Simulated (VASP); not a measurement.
# Si (Fd-3m) in VASP: further runs, part 2 of 3

VASP 6.6.1. Earlier steps stand in the parts before.

### 4 G0W0 quasiparticle levels, PBE

File POSCAR:

```
Si
1.0
    0.0000000000      2.7218511865      2.7218511865
    2.7218511865      0.0000000000      2.7218511865
    2.7218511865      2.7218511865      0.0000000000
Si
2
Direct
    0.5000000000      0.5000000000      0.5000000000
    0.7500000000      0.7500000000      0.7500000000
```

File INCAR.step1:

```
SYSTEM = Si
ALGO = Normal
EDIFF = 1E-8
ENCUT = 450
GGA = PE
ISMEAR = 0
LASPH = .True.
LCHARG = .False.
LREAL = .False.
LWAVE = .True.
NELM = 60
PREC = Accurate
SIGMA = 0.01
```

File INCAR.step2:

```
SYSTEM = Si
ALGO = Exact
EDIFF = 1E-8
ENCUT = 450
GGA = PE
ISMEAR = 0
ISTART = 1
LASPH = .True.
LCHARG = .False.
LOPTICS = .True.
LREAL = .False.
LWAVE = .True.
NBANDS = 100
NELM = 1
PREC = Accurate
SIGMA = 0.01
```

File INCAR.step3:

```
SYSTEM = Si
ALGO = EVGW0
EDIFF = 1E-8
ENCUT = 450
ENCUTGW = 50
GGA = PE
ISMEAR = 0
ISTART = 1
LASPH = .True.
LCHARG = .False.
LREAL = .False.
LWAVE = .False.
NBANDS = 100
NBANDSGW = 12
NELMGW = 1
NOMEGA = 48
PREC = Accurate
PRECFOCK = Fast
SIGMA = 0.01
```

File KPOINTS:

```
k-points
0
Gamma
  3 3 3
  0 0 0
```

Potentials or basis: VASP PAW PBE potentials, release 64 (Si_GW).

The run is started by

```
$ cat potpaw_PBE.64/Si_GW/POTCAR > POTCAR
$ cp INCAR.step1 INCAR
$ mpirun -np 1 vasp_std > vasp.out
$ cp INCAR.step2 INCAR
$ mpirun -np 1 vasp_std > vasp.out
$ cp INCAR.step3 INCAR
$ mpirun -np 1 vasp_std > vasp.out
```

OUTCAR:

```text
SYSTEM = Si
   EDIFF = 1E-8
   ENCUT = 450
   ENCUTGW = 50
   GGA = PE
   ISMEAR = 0
   ISTART = 1
   LASPH = .True.
   LREAL = .False.
   NELMGW = 1
   PREC = Accurate
   PRECFOCK = Fast

 Found      4 irreducible k-points:

 Following reciprocal coordinates:
            Coordinates               Weight
  0.000000  0.000000  0.000000      1.000000
  0.333333  0.000000  0.000000      8.000000
  0.333333  0.333333  0.000000      6.000000
 -0.333333  0.333333  0.000000     12.000000
   k-points           NKPTS =      4   k-points in BZ     NKDIM =     27   number of bands    NBANDS=    100
   number of dos      NEDOS =    301   number of ions     NIONS =      2
   total plane-waves  NPLWV =  21952
   dimension x,y,z NGX =    28 NGY =   28 NGZ =   28
   dimension x,y,z NGXF=    56 NGYF=   56 NGZF=   56
   ions per type =               2
   NGX,Y,Z   is equivalent  to a cutoff of  12.09, 12.09, 12.09 a.u.
   NGXF,Y,Z  is equivalent  to a cutoff of  24.19, 24.19, 24.19 a.u.
 SYSTEM =  Si
   PREC   = accura    normal or accurate (medium, high low for compatibility)
   ISTART =      1    job   : 0-new  1-cont  2-samecut
   ICHARG =      0    charge: 1-file 2-atom 10-const
   ISPIN  =      1    spin polarized calculation?
   LNONCOLLINEAR =      F non collinear calculations
   LSORBIT =      F    spin-orbit coupling
   LASPH  =      T    aspherical Exc in radial PAW
   ENCUT  =  450.0 eV  33.07 Ry    5.75 a.u.   6.66  6.66  6.66*2*pi/ulx,y,z
   NELM   =     60;   NELMIN=  2; NELMDL=  0     # of ELM steps
   EDIFF  = 0.1E-07   stopping-criterion for ELM
   LREAL  =      F    real-space projection
   EDIFFG = 0.1E-06   stopping-criterion for IOM
   NSW    =      0    number of steps for IOM
   IBRION =     -1    ionic relax: 0-MD 1-quasi-New 2-CG
   NFREE  =      0    steps in history (QN), initial steepest desc. (CG)
   ISIF   =      0    stress and relaxation
   ISYM   =      3    0-nonsym 1-usesym 2-fastsym
   POTIM  = 0.5000    time-step for ionic-motion
   TEBEG  =    0.0;   TEEND  =   0.0 temperature during run
   PSTRESS=    0.0 pullay stress
   NELECT =       8.0000    total number of electrons
   NUPDOWN=      -1.0000    fix difference up-down
   EMIN   =  10.00;   EMAX   =-10.00  energy-range for DOS
   EFERMI =   0.00;   METHOD = LEGACY
   ISMEAR =     0;   SIGMA  =   0.01  broadening in eV -4-tet -1-fermi 0-gaus
   EFERMI_NEDOS =   21; number of points for ismear=-14 and -15
   IALGO  =     38    algorithm
   IMIX   =      4    mixing-type and parameters
     AMIX     =   0.40;   BMIX     =  1.00
     AMIX_MAG =   1.60;   BMIX_MAG =  1.00
  volume/ion in A,a.u.               =      20.16       136.08
  Fermi-wavevector in a.u.,A,eV,Ry     =   0.954766  1.804247 12.402783  0.911579
  Thomas-Fermi vector in A             =   2.083543
   LORBIT       =      0    0 simple, 1 ext, 2 COOP (PROOUT), +10 PAW based schemes
   GGA     = PE    functional components
   LHFCALC =     T    Hartree Fock is set to
   PRECFOCK=fast      Normal, Fast or Accurate (Low or Medium for compatibility)
   ENCUT4O =  -1.0   cutoff for four orbital integrals eV
   NKREDX  =     1    reduce k-point grid by
   NKREDY  =     1    reduce k-point grid by
   NKREDZ  =     1    reduce k-point grid by
   AEXX    =    1.0000 exact exchange contribution
   HFSCREEN=    0.0000 screening length (either q_TF or 0.3 A-1)
   HFSCREENC=   0.0000 screening length for correlation (either q_TF or 0.3 A-1)
   ENCUTFOCK=  -1.0 apply spherical cutoff to Coloumb kernel
   IVDW    =     0    specifies the selected vdW correction
   LEPSILON=     F    determine dielectric tensor
   LRPA    =     F    only Hartree local field effects (RPA)
   LRPAFORCE           =     F    calculate RPA forces
   ENCUTGW             =  50.0    cutoff for response function in eV
   ENCUTGWSOFT         =  40.0    soft cutoff for Coulomb kernel in GW response function in eV
   ENCUTLF             =  -1.0    cutoff for local field effects
   NELMGW              =     1    number of iterations in solving QP/BSE equation
   NELMHF              =     1    number of iterations in the inner HF iteration
   NKREDLFX            =     1    NKREDLFY  =   1   NKREDLFZ  =   1
 non-spin polarized calculation
 Gauss-broadening in eV      SIGMA  =   0.01
  energy-cutoff  :      450.00
  volume of cell :       40.33
 maximum number of plane-waves:       893
 NGX is ok and might be reduce to    28
  NGX = 16; NGY = 16; NGZ = 16
   NGX = 13   NGY = 13   NGZ = 13
 maximum number of plane-waves:        34
 NGX is ok and might be reduce to    10

 QP shifts <psi_nk| G(iteration)W_0 |psi_nk>: iteration 1
 for sc-GW calculations column KS-energies equals QP-energies in previous step
 and V_xc(KS)=  KS-energies - (<T + V_ion + V_H > + <T+V_H+V_ion>^1  + <V_x>^1)

 k-point   1 :       0.0000    0.0000    0.0000
  band No.  KS-energies  QP-energies   sigma(KS)   V_xc(KS)     V^pw_x(r,r')   Z            occupation Imag(sigma)

      1      -6.4325      -6.7452     -10.8386     -10.4342     -17.4248       0.7734       2.0000       1.3668
      2       5.5010       5.3786     -11.5819     -11.4221     -13.4294       0.7660       2.0000       0.0831
      3       5.5010       5.3786     -11.5819     -11.4221     -13.4294       0.7660       2.0000       0.0831
      4       5.5010       5.3786     -11.5819     -11.4221     -13.4294       0.7660       2.0000       0.0831
      5       8.0158       8.3463      -9.6408     -10.0709      -5.3656       0.7686       0.0000      -0.0975
      6       8.0158       8.3463      -9.6408     -10.0709      -5.3656       0.7686       0.0000      -0.0975
      7       8.0158       8.3463      -9.6408     -10.0709      -5.3656       0.7686       0.0000      -0.0975
      8       8.7867       9.3879     -10.2493     -11.0339      -5.5737       0.7663       0.0000      -0.1153
      9      13.1689      13.6195      -9.3899      -9.9879      -4.1513       0.7536       0.0000      -0.2071
     10      13.1689      13.6195      -9.3899      -9.9879      -4.1513       0.7536       0.0000      -0.2071
     11      13.4319      13.1981      -7.8963      -7.6090      -2.4805       0.8138       0.0000      -0.3618
     12      16.6688      16.5558      -8.3956      -8.2483      -2.1676       0.7676       0.0000      -0.6281

 k-point   2 :       0.3333    0.0000    0.0000
  band No.  KS-energies  QP-energies   sigma(KS)   V_xc(KS)     V^pw_x(r,r')   Z            occupation Imag(sigma)

      1      -5.0623      -5.2737     -10.8947     -10.5993     -17.0078       0.7155       2.0000       1.0285
      2       0.1680      -0.0999     -10.8792     -10.5202     -14.3244       0.7461       2.0000       0.2804
      3       4.4958       4.3371     -11.3618     -11.1531     -13.4034       0.7605       2.0000       0.0970
      4       4.4958       4.3371     -11.3618     -11.1531     -13.4034       0.7605       2.0000       0.0970
      5       7.2191       7.5609      -9.6572     -10.1028      -5.4756       0.7671       0.0000      -0.0761
      6       8.9604       9.2720      -9.4628      -9.8666      -4.9457       0.7717       0.0000      -0.1371
      7       8.9604       9.2720      -9.4628      -9.8666      -4.9457       0.7717       0.0000      -0.1371
      8      13.3234      13.3438      -8.8313      -8.8577      -3.1419       0.7705       0.0000      -0.3597
      9      13.4336      13.7363      -9.3920      -9.7882      -3.9518       0.7640       0.0000      -0.3136
     10      13.4336      13.7363      -9.3920      -9.7882      -3.9518       0.7640       0.0000      -0.3136
     11      14.5657      14.6962      -8.9837      -9.1562      -3.3876       0.7563       0.0000      -0.3462
     12      19.0513      19.1167      -9.1238      -9.2111      -2.6653       0.7497       0.0000      -0.7397

 k-point   3 :       0.3333    0.3333    0.0000
  band No.  KS-energies  QP-energies   sigma(KS)   V_xc(KS)     V^pw_x(r,r')   Z            occupation Imag(sigma)

      1      -4.5371      -4.7617     -10.9341     -10.6186     -16.7869       0.7120       2.0000       0.9184
      2       0.4886       0.3174     -11.3725     -11.1432     -14.8598       0.7461       2.0000       0.2639
      3       3.0777       2.8354     -11.0270     -10.7048     -13.4407       0.7520       2.0000       0.1067
      4       3.0777       2.8354     -11.0270     -10.7048     -13.4407       0.7520       2.0000       0.1067
      5       6.2001       6.3365      -8.9845      -9.1598      -5.0102       0.7778       0.0000      -0.0677
      6       7.4600       7.5820      -8.7211      -8.8784      -4.3832       0.7757       0.0000      -0.0945
      7      12.7127      13.1660     -10.1077     -10.7080      -4.7382       0.7552       0.0000      -0.3056
      8      12.7127      13.1660     -10.1077     -10.7080      -4.7382       0.7552       0.0000      -0.3056
      9      15.2618      15.7930     -10.2464     -10.9514      -4.4190       0.7535       0.0000      -0.3863
     10      15.3039      15.7292      -9.4893     -10.0353      -3.7360       0.7789       0.0000      -0.3998
     11      18.5419      18.5356      -8.8785      -8.8703      -2.5853       0.7580       0.0000      -0.6806
     12      18.8973      19.1787      -9.6842     -10.0577      -2.8971       0.7532       0.0000      -0.9073

 k-point   4 :      -0.3333    0.3333    0.0000
  band No.  KS-energies  QP-energies   sigma(KS)   V_xc(KS)     V^pw_x(r,r')   Z            occupation Imag(sigma)

      1      -3.1838      -3.3771     -11.1711     -10.9016     -16.4741       0.7172       2.0000       0.6960
      2      -1.2644      -1.4734     -11.1751     -10.8864     -15.5005       0.7237       2.0000       0.4243
      3       1.0888       0.7296     -10.3239      -9.8453     -12.9795       0.7504       2.0000       0.1775
      4       3.3836       3.1587     -11.1133     -10.8165     -13.4271       0.7576       2.0000       0.1014
      5       7.0350       7.1944      -8.9390      -9.1442      -4.7336       0.7763       0.0000      -0.0839
      6      11.2761      11.4749      -9.4438      -9.7014      -4.5675       0.7715       0.0000      -0.2169
      7      11.9137      12.3133      -9.7200     -10.2516      -4.3400       0.7517       0.0000      -0.2884
      8      12.5261      12.9406      -9.9600     -10.5050      -4.6738       0.7607       0.0000      -0.2868
      9      12.8638      13.2448      -9.7504     -10.2605      -4.1378       0.7468       0.0000      -0.3254
     10      13.1278      13.4016      -9.3964      -9.7484      -4.1666       0.7778       0.0000      -0.3086
     11      19.8065      19.7814      -8.6935      -8.6604      -2.3238       0.7595       0.0000      -0.7571
     12      20.3688      20.2182      -8.3716      -8.1740      -2.0224       0.7620       0.0000      -0.8149
```

It used 23 s of CPU time on 1 thread of Intel(R) Xeon(R) Platinum 8559C (Emerald Rapids), with other jobs on the host, which was overloaded at the time.

The run converged, but some of its settings lie outside the range that counts as converged, so its numbers aren't taken as properties of the crystal.

Results:

| Quantity | Value |
| --- | --- |
| Band gap on the k mesh, mean-field level | 0.70 eV, indirect (least direct gap 2.51 eV) |
| Quasiparticle gap | 0.96 eV |
| Least direct quasiparticle gap | 2.97 eV |

Caveat: the k mesh is coarse (spacing up to 0.67 Å⁻¹), so the values aren't converged; bands, screening cutoff and mesh are small and nothing is extrapolated, so the quasiparticle values aren't converged; an odd mesh through Γ misses points on the zone boundary, where band edges often lie.

### 5 G0W0 quasiparticle levels, PBE

POSCAR is that of step 4.

INCAR.step1, as its differences from that of step 4:

```diff
@@ -3,3 +3,3 @@
 EDIFF = 1E-8
-ENCUT = 450
+ENCUT = 400
 GGA = PE
```

INCAR.step2, as its differences from that of step 4:

```diff
@@ -3,3 +3,3 @@
 EDIFF = 1E-8
-ENCUT = 450
+ENCUT = 400
 GGA = PE
@@ -12,3 +12,3 @@
 LWAVE = .True.
-NBANDS = 100
+NBANDS = 52
 NELM = 1
```

INCAR.step3, as its differences from that of step 4:

```diff
@@ -3,4 +3,4 @@
 EDIFF = 1E-8
-ENCUT = 450
-ENCUTGW = 50
+ENCUT = 400
+ENCUTGW = 150
 GGA = PE
@@ -12,3 +12,3 @@
 LWAVE = .False.
-NBANDS = 100
+NBANDS = 52
 NBANDSGW = 12
```

KPOINTS is that of step 4.

Potentials or basis: VASP PAW PBE potentials, release 64 (Si_GW).

The run is started by

```
$ cat potpaw_PBE.64/Si_GW/POTCAR > POTCAR
$ cp INCAR.step1 INCAR
$ mpirun -np 1 vasp_std > vasp.out
$ cp INCAR.step2 INCAR
$ mpirun -np 1 vasp_std > vasp.out
$ cp INCAR.step3 INCAR
$ mpirun -np 1 vasp_std > vasp.out
```

OUTCAR:

```text
SYSTEM = Si
   EDIFF = 1E-8
   ENCUT = 400
   ENCUTGW = 150
   GGA = PE
   ISMEAR = 0
   ISTART = 1
   LASPH = .True.
   LREAL = .False.
   NELMGW = 1
   PREC = Accurate
   PRECFOCK = Fast

 Found      4 irreducible k-points:

 Following reciprocal coordinates:
            Coordinates               Weight
  0.000000  0.000000  0.000000      1.000000
  0.333333  0.000000  0.000000      8.000000
  0.333333  0.333333  0.000000      6.000000
 -0.333333  0.333333  0.000000     12.000000
   k-points           NKPTS =      4   k-points in BZ     NKDIM =     27   number of bands    NBANDS=     52
   number of dos      NEDOS =    301   number of ions     NIONS =      2
   total plane-waves  NPLWV =  21952
   dimension x,y,z NGX =    28 NGY =   28 NGZ =   28
   dimension x,y,z NGXF=    56 NGYF=   56 NGZF=   56
   ions per type =               2
   NGX,Y,Z   is equivalent  to a cutoff of  12.09, 12.09, 12.09 a.u.
   NGXF,Y,Z  is equivalent  to a cutoff of  24.19, 24.19, 24.19 a.u.
 SYSTEM =  Si
   PREC   = accura    normal or accurate (medium, high low for compatibility)
   ISTART =      1    job   : 0-new  1-cont  2-samecut
   ICHARG =      0    charge: 1-file 2-atom 10-const
   ISPIN  =      1    spin polarized calculation?
   LNONCOLLINEAR =      F non collinear calculations
   LSORBIT =      F    spin-orbit coupling
   LASPH  =      T    aspherical Exc in radial PAW
   ENCUT  =  400.0 eV  29.40 Ry    5.42 a.u.   6.28  6.28  6.28*2*pi/ulx,y,z
   NELM   =     60;   NELMIN=  2; NELMDL=  0     # of ELM steps
   EDIFF  = 0.1E-07   stopping-criterion for ELM
   LREAL  =      F    real-space projection
   EDIFFG = 0.1E-06   stopping-criterion for IOM
   NSW    =      0    number of steps for IOM
   IBRION =     -1    ionic relax: 0-MD 1-quasi-New 2-CG
   NFREE  =      0    steps in history (QN), initial steepest desc. (CG)
   ISIF   =      0    stress and relaxation
   ISYM   =      3    0-nonsym 1-usesym 2-fastsym
   POTIM  = 0.5000    time-step for ionic-motion
   TEBEG  =    0.0;   TEEND  =   0.0 temperature during run
   PSTRESS=    0.0 pullay stress
   NELECT =       8.0000    total number of electrons
   NUPDOWN=      -1.0000    fix difference up-down
   EMIN   =  10.00;   EMAX   =-10.00  energy-range for DOS
   EFERMI =   0.00;   METHOD = LEGACY
   ISMEAR =     0;   SIGMA  =   0.01  broadening in eV -4-tet -1-fermi 0-gaus
   EFERMI_NEDOS =   21; number of points for ismear=-14 and -15
   IALGO  =     38    algorithm
   IMIX   =      4    mixing-type and parameters
     AMIX     =   0.40;   BMIX     =  1.00
     AMIX_MAG =   1.60;   BMIX_MAG =  1.00
  volume/ion in A,a.u.               =      20.16       136.08
  Fermi-wavevector in a.u.,A,eV,Ry     =   0.954766  1.804247 12.402783  0.911579
  Thomas-Fermi vector in A             =   2.083543
   LORBIT       =      0    0 simple, 1 ext, 2 COOP (PROOUT), +10 PAW based schemes
   GGA     = PE    functional components
   LHFCALC =     T    Hartree Fock is set to
   PRECFOCK=fast      Normal, Fast or Accurate (Low or Medium for compatibility)
   ENCUT4O =  -1.0   cutoff for four orbital integrals eV
   NKREDX  =     1    reduce k-point grid by
   NKREDY  =     1    reduce k-point grid by
   NKREDZ  =     1    reduce k-point grid by
   AEXX    =    1.0000 exact exchange contribution
   HFSCREEN=    0.0000 screening length (either q_TF or 0.3 A-1)
   HFSCREENC=   0.0000 screening length for correlation (either q_TF or 0.3 A-1)
   ENCUTFOCK=  -1.0 apply spherical cutoff to Coloumb kernel
   IVDW    =     0    specifies the selected vdW correction
   LEPSILON=     F    determine dielectric tensor
   LRPA    =     F    only Hartree local field effects (RPA)
   LRPAFORCE           =     F    calculate RPA forces
   ENCUTGW             = 150.0    cutoff for response function in eV
   ENCUTGWSOFT         = 120.0    soft cutoff for Coulomb kernel in GW response function in eV
   ENCUTLF             =  -1.0    cutoff for local field effects
   NELMGW              =     1    number of iterations in solving QP/BSE equation
   NELMHF              =     1    number of iterations in the inner HF iteration
   NKREDLFX            =     1    NKREDLFY  =   1   NKREDLFZ  =   1
 non-spin polarized calculation
 Gauss-broadening in eV      SIGMA  =   0.01
  energy-cutoff  :      400.00
  volume of cell :       40.33
 maximum number of plane-waves:       751
 NGX is ok and might be reduce to    28
  NGX = 14; NGY = 14; NGZ = 14
   NGX = 13   NGY = 13   NGZ = 13
 maximum number of plane-waves:       172

 QP shifts <psi_nk| G(iteration)W_0 |psi_nk>: iteration 1
 for sc-GW calculations column KS-energies equals QP-energies in previous step
 and V_xc(KS)=  KS-energies - (<T + V_ion + V_H > + <T+V_H+V_ion>^1  + <V_x>^1)

 k-point   1 :       0.0000    0.0000    0.0000
  band No.  KS-energies  QP-energies   sigma(KS)   V_xc(KS)     V^pw_x(r,r')   Z            occupation Imag(sigma)

      1      -6.4324      -6.9155     -11.0608     -10.4341     -17.4247       0.7709       2.0000       1.3591
      2       5.5010       5.2137     -11.8003     -11.4221     -13.4294       0.7594       2.0000       0.0628
      3       5.5010       5.2137     -11.8003     -11.4221     -13.4294       0.7594       2.0000       0.0628
      4       5.5010       5.2137     -11.8003     -11.4221     -13.4294       0.7594       2.0000       0.0628
      5       8.0159       8.3483      -9.6362     -10.0706      -5.3658       0.7651       0.0000      -0.1119
      6       8.0159       8.3483      -9.6362     -10.0706      -5.3658       0.7651       0.0000      -0.1119
      7       8.0159       8.3483      -9.6362     -10.0706      -5.3658       0.7651       0.0000      -0.1119
      8       8.7867       9.2783     -10.3865     -11.0339      -5.5737       0.7594       0.0000      -0.1408
      9      13.1710      13.6489      -9.3483      -9.9858      -4.1524       0.7497       0.0000      -0.2329
     10      13.1710      13.6489      -9.3483      -9.9858      -4.1524       0.7497       0.0000      -0.2329
     11      13.4320      13.3087      -7.7613      -7.6090      -2.4805       0.8095       0.0000      -0.3584
     12      16.6703      16.6777      -8.2366      -8.2462      -2.1677       0.7686       0.0000      -0.6495
[... 36 lines left out ...]
      1      -3.1838      -3.5564     -11.4235     -10.9016     -16.4740       0.7139       2.0000       0.6840
      2      -1.2644      -1.6410     -11.4098     -10.8864     -15.5004       0.7195       2.0000       0.4111
      3       1.0887       0.6604     -10.4195      -9.8453     -12.9794       0.7461       2.0000       0.1685
      4       3.3836       3.0326     -11.2833     -10.8166     -13.4270       0.7519       2.0000       0.0849
      5       7.0352       7.2207      -8.9041      -9.1439      -4.7338       0.7736       0.0000      -0.0952
      6      11.2767      11.4840      -9.4303      -9.7005      -4.5677       0.7672       0.0000      -0.2395
      7      11.9143      12.3183      -9.7108     -10.2510      -4.3404       0.7480       0.0000      -0.3189
      8      12.5267      12.9172      -9.9871     -10.5042      -4.6742       0.7553       0.0000      -0.3198
      9      12.8641      13.2378      -9.7576     -10.2603      -4.1380       0.7436       0.0000      -0.3588
     10      13.1295      13.4316      -9.3569      -9.7465      -4.1672       0.7754       0.0000      -0.3381
     11      19.8089      19.8795      -8.5654      -8.6587      -2.3246       0.7568       0.0000      -0.7849
     12      20.3697      20.3492      -8.1997      -8.1730      -2.0226       0.7646       0.0000      -0.8379
```

It used 16 s of CPU time on 1 thread of Intel(R) Xeon(R) Platinum 8559C (Emerald Rapids), on a shared host, which was overloaded at the time.

These settings aren't checked as converged: the numbers below hold their error.

What came out:

* Band gap on the k mesh, mean-field level: 0.70 eV, indirect (least direct gap 2.51 eV)
* Quasiparticle gap: 1.15 eV
* Least direct quasiparticle gap: 3.13 eV

Caveat: the k mesh is coarse (spacing up to 0.67 Å⁻¹), so the values aren't converged; bands, screening cutoff and mesh are small and nothing is extrapolated, so the quasiparticle values aren't converged; an odd mesh through Γ misses points on the zone boundary, where band edges often lie.

(Part 2 of 3 ends here.)
